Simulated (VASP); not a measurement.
# GaAs: formation energy of C on the As site, part 4 of 7

How easily does C on the As site form in GaAs? The host is relaxed first, then a supercell is run with and without the defect. The start is a cell from a database of measured crystal structures.

VASP 6.6.1, plane waves and PAW; the level of theory is named at each step.

So far. Step 2 (Relaxing the host crystal): The run ended after 3 ionic steps, 0.002 eV below its first step, once forces and stress met EDIFFG = -0.02. Step 4 (The supercell without the defect): The perfect cell has a gap of 0.40 eV on this mesh, with its valence-band top at 2.509 eV, and charged states follow.

## 5. Reference C

This step: PBEsol; plane waves and PAW (C) (VASP 6.6.1).

System of this step: C. The structure is cubic, space group Fd-3m (No. 227). The conventional cell has a = 3.570 Å, b = 3.570 Å, c = 3.570 Å, α = 90.00°, β = 90.00°, γ = 90.00°. Nearest to C lie 4 C at 1.55 Å.

The reference for C is its crystal, relaxed at the cutoff of the large cell.

Contents of INCAR:

```
SYSTEM = C
PREC = Normal
ENCUT = 400
EDIFF = 1E-05
NELM = 120
ISMEAR = 0
SIGMA = 0.1
LREAL = Auto
ALGO = Fast
GGA = PS
NBANDS = 10
LORBIT = 11
LWAVE = .FALSE.
LCHARG = .FALSE.
KPAR = 8
IBRION = 2
NSW = 25
ISIF = 3
EDIFFG = -0.02
POTIM = 0.4
```

Contents of POSCAR:

```
C
1.0
    0.0000000000      1.7850000000      1.7850000000
    1.7850000000      0.0000000000      1.7850000000
    1.7850000000      1.7850000000      0.0000000000
C
2
Direct
    0.0000000000      0.0000000000      0.0000000000
    0.2500000000      0.2500000000      0.2500000000
```

Contents of KPOINTS:

```
Automatic mesh
0
Gamma
13 13 13
0 0 0
```

Potentials, in the order of the species: C (PBE family, release 64).

Run with:

```console
> mpirun -np 8 vasp_std
```

Output:

```text
[banner, memory and clock lines left out]
running    8 mpi-ranks, on    1 nodes
 distrk:  each k-point on    1 cores,    8 groups
 distr:  one band on    1 cores,    1 groups

 POSCAR found type information on POSCAR C
 POSCAR found :  1 types and       2 ions
 [... a notice as in an earlier step ...]

|                                                                             |
|               ----> ADVICE to this user running VASP <----                  |
|                                                                             |
|     You have a (more or less) 'small supercell' and for smaller cells       |
|     it is recommended to use the reciprocal-space projection scheme!        |
|     The real-space optimization is not efficient for small cells and it     |
|     is also less accurate ...                                               |
|     Therefore, set LREAL=.FALSE. in the INCAR file.                         |
|                                                                             |

 [... a notice as in an earlier step ...]

 LDA part: xc-table for (Slater+PW92), standard interpolation
 POSCAR, INCAR and KPOINTS ok, starting setup
 FFT: planning ... GRIDC
 FFT: planning ... GRID_SOFT
 FFT: planning ... GRID
 WAVECAR not read
 entering main loop
       N       E                     dE             d eps       ncg     rms          rms(c)
DAV:   1    -0.443189789703E+01   -0.44319E+01   -0.41853E+03  1754   0.636E+02
DAV:   2    -0.196317558377E+02   -0.15200E+02   -0.14511E+02  2296   0.107E+02
DAV:   3    -0.199059194077E+02   -0.27416E+00   -0.27373E+00  1984   0.113E+01
DAV:   4    -0.199063794862E+02   -0.46008E-03   -0.46006E-03  1818   0.543E-01
DAV:   5    -0.199063799242E+02   -0.43798E-06   -0.43800E-06  1912   0.162E-02    0.562E+00
RMM:   6    -0.194256565575E+02    0.48072E+00   -0.17913E-01  1680   0.309E+00    0.332E+00
RMM:   7    -0.192567879253E+02    0.16887E+00   -0.25611E-01  1680   0.388E+00    0.685E-01
RMM:   8    -0.192575596370E+02   -0.77171E-03   -0.77494E-03  1680   0.902E-01    0.602E-02
RMM:   9    -0.192576196239E+02   -0.59987E-04   -0.60963E-04  1674   0.234E-01    0.245E-02
RMM:  10    -0.192576291606E+02   -0.95367E-05   -0.63049E-05  1651   0.654E-02
   1 F= -.19257629E+02 E0= -.19257629E+02  d E =-.192576E+02
 curvature:   0.00 expect dE= 0.000E+00 dE for cont linesearch  0.000E+00
 trial: gam= 0.00000 g(F)=  0.109E-43 g(S)=  0.258E-01 ort = 0.000E+00 (trialstep = 0.100E+01)
 search vector abs. value=  0.258E-01
 bond charge predicted
       N       E                     dE             d eps       ncg     rms          rms(c)
DAV:   1    -0.192651555932E+02   -0.75360E-02   -0.40444E-01  1862   0.552E+00    0.588E-01
RMM:   2    -0.192603214301E+02    0.48342E-02   -0.40645E-03  1680   0.564E-01    0.324E-01
RMM:   3    -0.192583616650E+02    0.19598E-02   -0.24195E-03  1680   0.386E-01    0.334E-02
RMM:   4    -0.192583660544E+02   -0.43894E-05   -0.97465E-05  1669   0.105E-01
   2 F= -.19258366E+02 E0= -.19258366E+02  d E =-.736894E-03
 trial-energy change:   -0.000737  1 .order   -0.000151   -0.025811    0.025509
 step:   0.5200(harm=  0.5029)  dis= 0.00000  next Energy=   -19.264423 (dE=-0.679E-02)
 bond charge predicted
       N       E                     dE             d eps       ncg     rms          rms(c)
DAV:   1    -0.192659892312E+02   -0.76276E-02   -0.91460E-02  1790   0.260E+00    0.280E-01
RMM:   2    -0.192649071294E+02    0.10821E-02   -0.89370E-04  1680   0.262E-01    0.155E-01
RMM:   3    -0.192644698939E+02    0.43724E-03   -0.54436E-04  1680   0.182E-01    0.137E-02
RMM:   4    -0.192644702260E+02   -0.33216E-06   -0.22079E-05  1508   0.499E-02
   3 F= -.19264470E+02 E0= -.19264470E+02  d E =-.684107E-02
 curvature:  -0.25 expect dE=-0.827E-07 dE for cont linesearch -0.827E-07
 trial: gam=-0.00356 g(F)=  0.119E-43 g(S)=  0.329E-06 ort = 0.922E-04 (trialstep = 0.904E+00)
 search vector abs. value=  0.104E-09
 reached required accuracy - stopping structural energy minimisation
```

Wall time 3.2 s (8 MPI ranks of AMD EPYC 7R43, shared host); peak memory 0.58 GiB; 18 s of CPU time.

Parts of OUTCAR (step 5):

```text
   k-points           NKPTS =     84   k-points in BZ     NKDIM =     84   number of bands    NBANDS=     10

   ENCUT  =  400.0 eV  29.40 Ry    5.42 a.u.   4.12  4.12  4.12*2*pi/ulx,y,z

   NELECT =       8.0000    total number of electrons

 E-fermi :  10.4670

 k-point     1 :       0.0000    0.0000    0.0000
  band No.  band energies     occupation
      1     -11.7974      2.00000
      2       9.9826      2.00000
      3       9.9837      2.00000
      4       9.9837      2.00000
      5      15.5671      0.00000
      6      15.5689      0.00000
      7      15.5689      0.00000
      8      23.7255      0.00000
      9      29.1484      0.00000
    ...

  Total       -0.0023845     -0.0023845     -0.0023845     -0.0000000     -0.0000000      0.0000000
  in kB       -0.3427110     -0.3427110     -0.3427110     -0.0000000     -0.0000000      0.0000000
  external PRESSURE =      -0.3427110 kB  Pullay stress =       0.0000000 kB

 POSITION                                       TOTAL-FORCE (eV/Angst)
 -----------------------------------------------------------------------------------
      0.00000      0.00000      0.00000         0.000000      0.000000      0.000000
      0.88652      0.88652      0.88652        -0.000000     -0.000000     -0.000000
 -----------------------------------------------------------------------------------
    total drift:                                0.000000     -0.000000     -0.000000

  FREE ENERGIE OF THE ION-ELECTRON SYSTEM (eV)
  ---------------------------------------------------
  free  energy   TOTEN  =       -19.2644702260 eV

  energy  without entropy=      -19.2644702260  energy(sigma->0) =      -19.26447023

[... 1 part as in an earlier step ...]

[... 15 further parts left out ...]
```

CONTCAR:

```
C
   1.00000000000000
     0.0000000000000000    1.7730391951186264    1.7730391951186264
     1.7730391951186264    0.0000000000000000    1.7730391951186264
     1.7730391951186264    1.7730391951186264   -0.0000000000000000
  C
     2
Direct
     0.0000000000000000    0.0000000000000000    0.0000000000000000
     0.2500000000000000    0.2500000000000000    0.2500000000000000
```

The run keeps the 48 symmetry operations of its start, so it cannot find a distortion of lower symmetry.

The steps of the relaxation:

```
step  energy less that of the first step (eV)  largest force (eV/Å)  pressure (GPa)  volume (Å³)
   1                                   0.0000                0.0000           -9.41        11.37
   2                                  -0.0007                0.0000            9.66        10.94
   3                                  -0.0068                0.0000           -0.03        11.15
```

```
conventional cell, symmetrised  before  after  change
                         a (Å)   3.570  3.546  -0.7 %
                         b (Å)   3.570  3.546  -0.7 %
                         c (Å)   3.570  3.546  -0.7 %
              volume (Å³/atom)    5.69   5.57  -2.0 %
```

Final coordinates:

```cif
data_structure
_symmetry_space_group_name_H-M 'P 1'
_symmetry_Int_Tables_number 1
_cell_length_a 2.5075
_cell_length_b 2.5075
_cell_length_c 2.5075
_cell_angle_alpha 60.000
_cell_angle_beta 60.000
_cell_angle_gamma 60.000
_cell_volume 11.15
loop_
_atom_site_label
_atom_site_type_symbol
_atom_site_fract_x
_atom_site_fract_y
_atom_site_fract_z
_atom_site_occupancy
C1 C 0.00000 0.00000 0.00000 1
C2 C 0.25000 0.25000 0.25000 1
```

This step gave:

```
electronic cycles              : 18
electrons                      : 8
free energy (TOTEN)            : -19.26 eV
Fermi energy                   : 10.47 eV
gap on the k-mesh              : 4.030 eV
least direct gap on the k-mesh : 5.583 eV
```

The run ended after 3 ionic steps, 0.007 eV below its first step, once forces and stress met EDIFFG = -0.02.

Energy at zero smearing: -19.26447 eV.

## 6. Reference As

This step: PBEsol; plane waves and PAW (As) (VASP 6.6.1).

System of this step: As. Symmetry: R-3m, No. 166, trigonal system. The conventional cell has a = 3.756 Å, b = 3.756 Å, c = 10.544 Å, α = 90.00°, β = 90.00°, γ = 120.00°. As has 3 As at 2.50 Å nearest.

The reference for As is its crystal, relaxed at the cutoff of the large cell.

Changes to INCAR since step 5:

```diff
@@ -1,2 +1,2 @@
-SYSTEM = C
+SYSTEM = As
 PREC = Normal
@@ -10,3 +10,3 @@
 GGA = PS
-NBANDS = 10
+NBANDS = 11
 LORBIT = 11
```

Contents of POSCAR:

```
As
1.0
    3.6782193145     -1.8781913306      0.0000000000
    3.6782193145      1.8781913306      0.0000000000
    2.7191675635      0.0000000000      3.1085410986
As
2
Direct
    0.7740000000      0.7740000000      0.7740000000
    0.2260000000      0.2260000000      0.2260000000
```

Contents of KPOINTS:

```
Automatic mesh
0
Gamma
9 9 9
0 0 0
```

Potentials, in the order of the species: As (PBE family, release 64).

Run with:

```console
> mpirun -np 8 vasp_std
```

Output:

```text
[banner, memory and clock lines left out]
running    8 mpi-ranks, on    1 nodes
 distrk:  each k-point on    1 cores,    8 groups
 distr:  one band on    1 cores,    1 groups

 POSCAR found type information on POSCAR As
 POSCAR found :  1 types and       2 ions
 [... a notice as in an earlier step ...]

 [... a notice as in an earlier step ...]

 [... a notice as in an earlier step ...]

 LDA part: xc-table for (Slater+PW92), standard interpolation
 POSCAR, INCAR and KPOINTS ok, starting setup
 FFT: planning ... GRIDC
 FFT: planning ... GRID_SOFT
 FFT: planning ... GRID
 WAVECAR not read
 entering main loop
       N       E                     dE             d eps       ncg     rms          rms(c)
DAV:   1     0.236393306173E+02    0.23639E+02   -0.36899E+03  1878   0.615E+02
DAV:   2    -0.895974599264E+01   -0.32599E+02   -0.31339E+02  2592   0.107E+02
DAV:   3    -0.102351138742E+02   -0.12754E+01   -0.12704E+01  2286   0.219E+01
DAV:   4    -0.102408926667E+02   -0.57788E-02   -0.57782E-02  2148   0.170E+00
DAV:   5    -0.102409074991E+02   -0.14832E-04   -0.14832E-04  2222   0.903E-02    0.346E+00
RMM:   6    -0.102153642557E+02    0.25543E-01   -0.52024E-03  1870   0.468E-01    0.207E+00
RMM:   7    -0.102023401343E+02    0.13024E-01   -0.12409E-02  1873   0.782E-01    0.677E-02
RMM:   8    -0.102023760575E+02   -0.35923E-04   -0.83784E-04  1870   0.233E-01    0.259E-02
RMM:   9    -0.102023940206E+02   -0.17963E-04   -0.89513E-05  1862   0.769E-02    0.157E-02
RMM:  10    -0.102023958200E+02   -0.17993E-05   -0.10847E-05  1332   0.256E-02
   1 F= -.10202396E+02 E0= -.10201875E+02  d E =-.102024E+02
 curvature:   0.00 expect dE= 0.000E+00 dE for cont linesearch  0.000E+00
 trial: gam= 0.00000 g(F)=  0.165E-01 g(S)=  0.436E-02 ort = 0.000E+00 (trialstep = 0.100E+01)
 search vector abs. value=  0.209E-01
 bond charge predicted
       N       E                     dE             d eps       ncg     rms          rms(c)
DAV:   1    -0.102121975715E+02   -0.98036E-02   -0.38197E-01  1954   0.347E+00    0.232E-01
RMM:   2    -0.102123583748E+02   -0.16080E-03   -0.15989E-02  1870   0.820E-01    0.167E-01
RMM:   3    -0.102118294679E+02    0.52891E-03   -0.17123E-03  1870   0.292E-01    0.467E-02
RMM:   4    -0.102118130999E+02    0.16368E-04   -0.14545E-04  1870   0.937E-02    0.181E-02
RMM:   5    -0.102118086219E+02    0.44780E-05   -0.22168E-05  1483   0.336E-02
   2 F= -.10211809E+02 E0= -.10211268E+02  d E =-.941280E-02
[... from here on, the cycles between the ionic steps are left out ...]
   3 F= -.10211857E+02 E0= -.10211316E+02  d E =-.946074E-02
   4 F= -.10216674E+02 E0= -.10216064E+02  d E =-.481776E-02
   5 F= -.10220694E+02 E0= -.10220072E+02  d E =-.883764E-02
   6 F= -.10224100E+02 E0= -.10223608E+02  d E =-.340600E-02
   7 F= -.10224693E+02 E0= -.10224224E+02  d E =-.399872E-02
   8 F= -.10225392E+02 E0= -.10224949E+02  d E =-.699415E-03
   9 F= -.10225478E+02 E0= -.10225044E+02  d E =-.785272E-03
  10 F= -.10225480E+02 E0= -.10225050E+02  d E =-.787316E-03
  11 F= -.10225484E+02 E0= -.10225052E+02  d E =-.791276E-03
  12 F= -.10225482E+02 E0= -.10225049E+02  d E =-.789551E-03
  13 F= -.10225462E+02 E0= -.10225022E+02  d E =0.202023E-04
 trial-energy change:    0.000020  1 .order   -0.000038   -0.000279    0.000202
 step:   0.5953(harm=  0.8543)  dis= 0.00112  next Energy=   -10.225535 (dE=-0.524E-04)
 bond charge predicted
       N       E                     dE             d eps       ncg     rms          rms(c)
DAV:   1    -0.102255565093E+02   -0.94160E-04   -0.32623E-03  1891   0.322E-01    0.249E-02
RMM:   2    -0.102255490900E+02    0.74193E-05   -0.12733E-04  1829   0.741E-02    0.166E-02
RMM:   3    -0.102255411504E+02    0.79396E-05   -0.17717E-05  1325   0.282E-02
  14 F= -.10225541E+02 E0= -.10225105E+02  d E =-.586798E-04
 curvature:  -0.46 expect dE=-0.662E-06 dE for cont linesearch -0.400E-06
 trial: gam=-0.02890 g(F)=  0.130E-05 g(S)=  0.148E-06 ort = 0.146E-04 (trialstep = 0.130E+01)
 search vector abs. value=  0.807E-06
 reached required accuracy - stopping structural energy minimisation
```

It took 27 s on 8 MPI ranks; peak memory 0.86 GiB.

From OUTCAR (step 6):

```text
   k-points           NKPTS =     85   k-points in BZ     NKDIM =     85   number of bands    NBANDS=     11

   ENCUT  =  400.0 eV  29.40 Ry    5.42 a.u.   6.73  6.73  6.73*2*pi/ulx,y,z

   NELECT =      10.0000    total number of electrons

 E-fermi :   5.5639

 k-point     1 :       0.0000    0.0000    0.0000
  band No.  band energies     occupation
      1      -9.5220      2.00000
      2       0.0300      2.00000
      3       3.2413      2.00000
      4       3.5309      2.00000
      5       3.5309      2.00000
      6       7.7063      0.00000
      7       8.7246      0.00000
      8       8.7246      0.00000
      9      12.0308      0.00000
     10      12.0308      0.00000
    ...

  Total        0.0025190     -0.0000744      0.0001725      0.0000000      0.0000000      0.0008001
  in kB        0.0964761     -0.0028479      0.0066063      0.0000000      0.0000000      0.0306436
  external PRESSURE =       0.0334115 kB  Pullay stress =       0.0000000 kB

 POSITION                                       TOTAL-FORCE (eV/Angst)
 -----------------------------------------------------------------------------------
      7.42130      0.00000      2.28963         0.003923      0.000000      0.001210
      2.22165      0.00000      0.68543        -0.003923     -0.000000     -0.001210
 -----------------------------------------------------------------------------------
    total drift:                                0.000000      0.000000      0.000000

  FREE ENERGIE OF THE ION-ELECTRON SYSTEM (eV)
  ---------------------------------------------------
  free  energy   TOTEN  =       -10.2255411504 eV

  energy  without entropy=      -10.2246685224  energy(sigma->0) =      -10.22510484

[... 1 part as in an earlier step ...]

[... 15 further parts left out ...]
```

The gap is under twice the smearing width, so the edge states are partly filled and the run can't tell a small gap from a semimetal. The run keeps the 12 symmetry operations of its start, so it cannot find a distortion of lower symmetry.

The steps of the relaxation:

```
step  energy less that of the first step (eV)  largest force (eV/Å)  pressure (GPa)  volume (Å³)
   1                                   0.0000                0.4625            0.90        42.95
   2                                  -0.0094                0.0618           -1.14        43.55
   3                                  -0.0095                0.0890           -1.08        43.51
   4                                  -0.0143                0.0468           -0.60        42.97
   5                                  -0.0183                0.0520            0.45        41.82
   6                                  -0.0217                0.0718            0.36        41.63
   7                                  -0.0223                0.0775            0.27        41.51
   8                                  -0.0230                0.0393           -0.04        41.76
   9                                  -0.0231                0.0309           -0.13        41.86
  10                                  -0.0231                0.0219           -0.19        41.90
  11                                  -0.0231                0.0265           -0.20        41.89
  12                                  -0.0231                0.0291           -0.18        41.87
  13                                  -0.0231                0.0225            0.11        41.77
  14                                  -0.0231                0.0041            0.00        41.83
```

```
conventional cell, symmetrised  before   after  change
                         a (Å)   3.756   3.789  +0.9 %
                         b (Å)   3.756   3.789  +0.9 %
                         c (Å)  10.544  10.091  -4.3 %
              volume (Å³/atom)   21.48   20.92  -2.6 %
```

The atoms that moved most (Å, as changes of fractional coordinates times the final cell):

```
atom      dx     dy      dz  length
 As1  -0.042  0.000  -0.013   0.044
 As2   0.042  0.000   0.013   0.044
```

The relaxed structure:

```
As
1.0
     3.53681   -1.89472   -0.05361
     3.53681    1.89472   -0.05361
     2.56932    0.00000    3.08228
As
2
Direct
  0.76961 0.76961 0.76961
  0.23039 0.23039 0.23039
```

Numbers from this step:

* electronic cycles: 58
* electrons: 10
* free energy (TOTEN): -10.23 eV
* energy at zero smearing: -10.23 eV
* Fermi energy: 5.564 eV
* gap on the k-mesh: 0.09580 eV
* least direct gap on the k-mesh: 0.6001 eV

The run ended after 14 ionic steps, 0.023 eV below its first step, once forces and stress met EDIFFG = -0.02.

Energy at zero smearing: -10.22510 eV.

(Continued in part 5 of 7.)

[Lines on the potential files, build, host, timing and source positions are cut from VASP's logs without a mark.]

[Logs are printed without paths, hosts, clocks, repeated set-up lines and the standing remarks that a program may print on its own settings, such as how far it seeks lower states.]

[Hosts, paths, dates, database ids (printed as entryN), source tags and the programs' standing remarks are cut or masked in the printed files.]

[In band tables of VASP the shares of atoms and orbitals are scaled to a sum of 1 inside the atoms' spheres.]

[Runs that stopped without an error message from VASP are left out.]
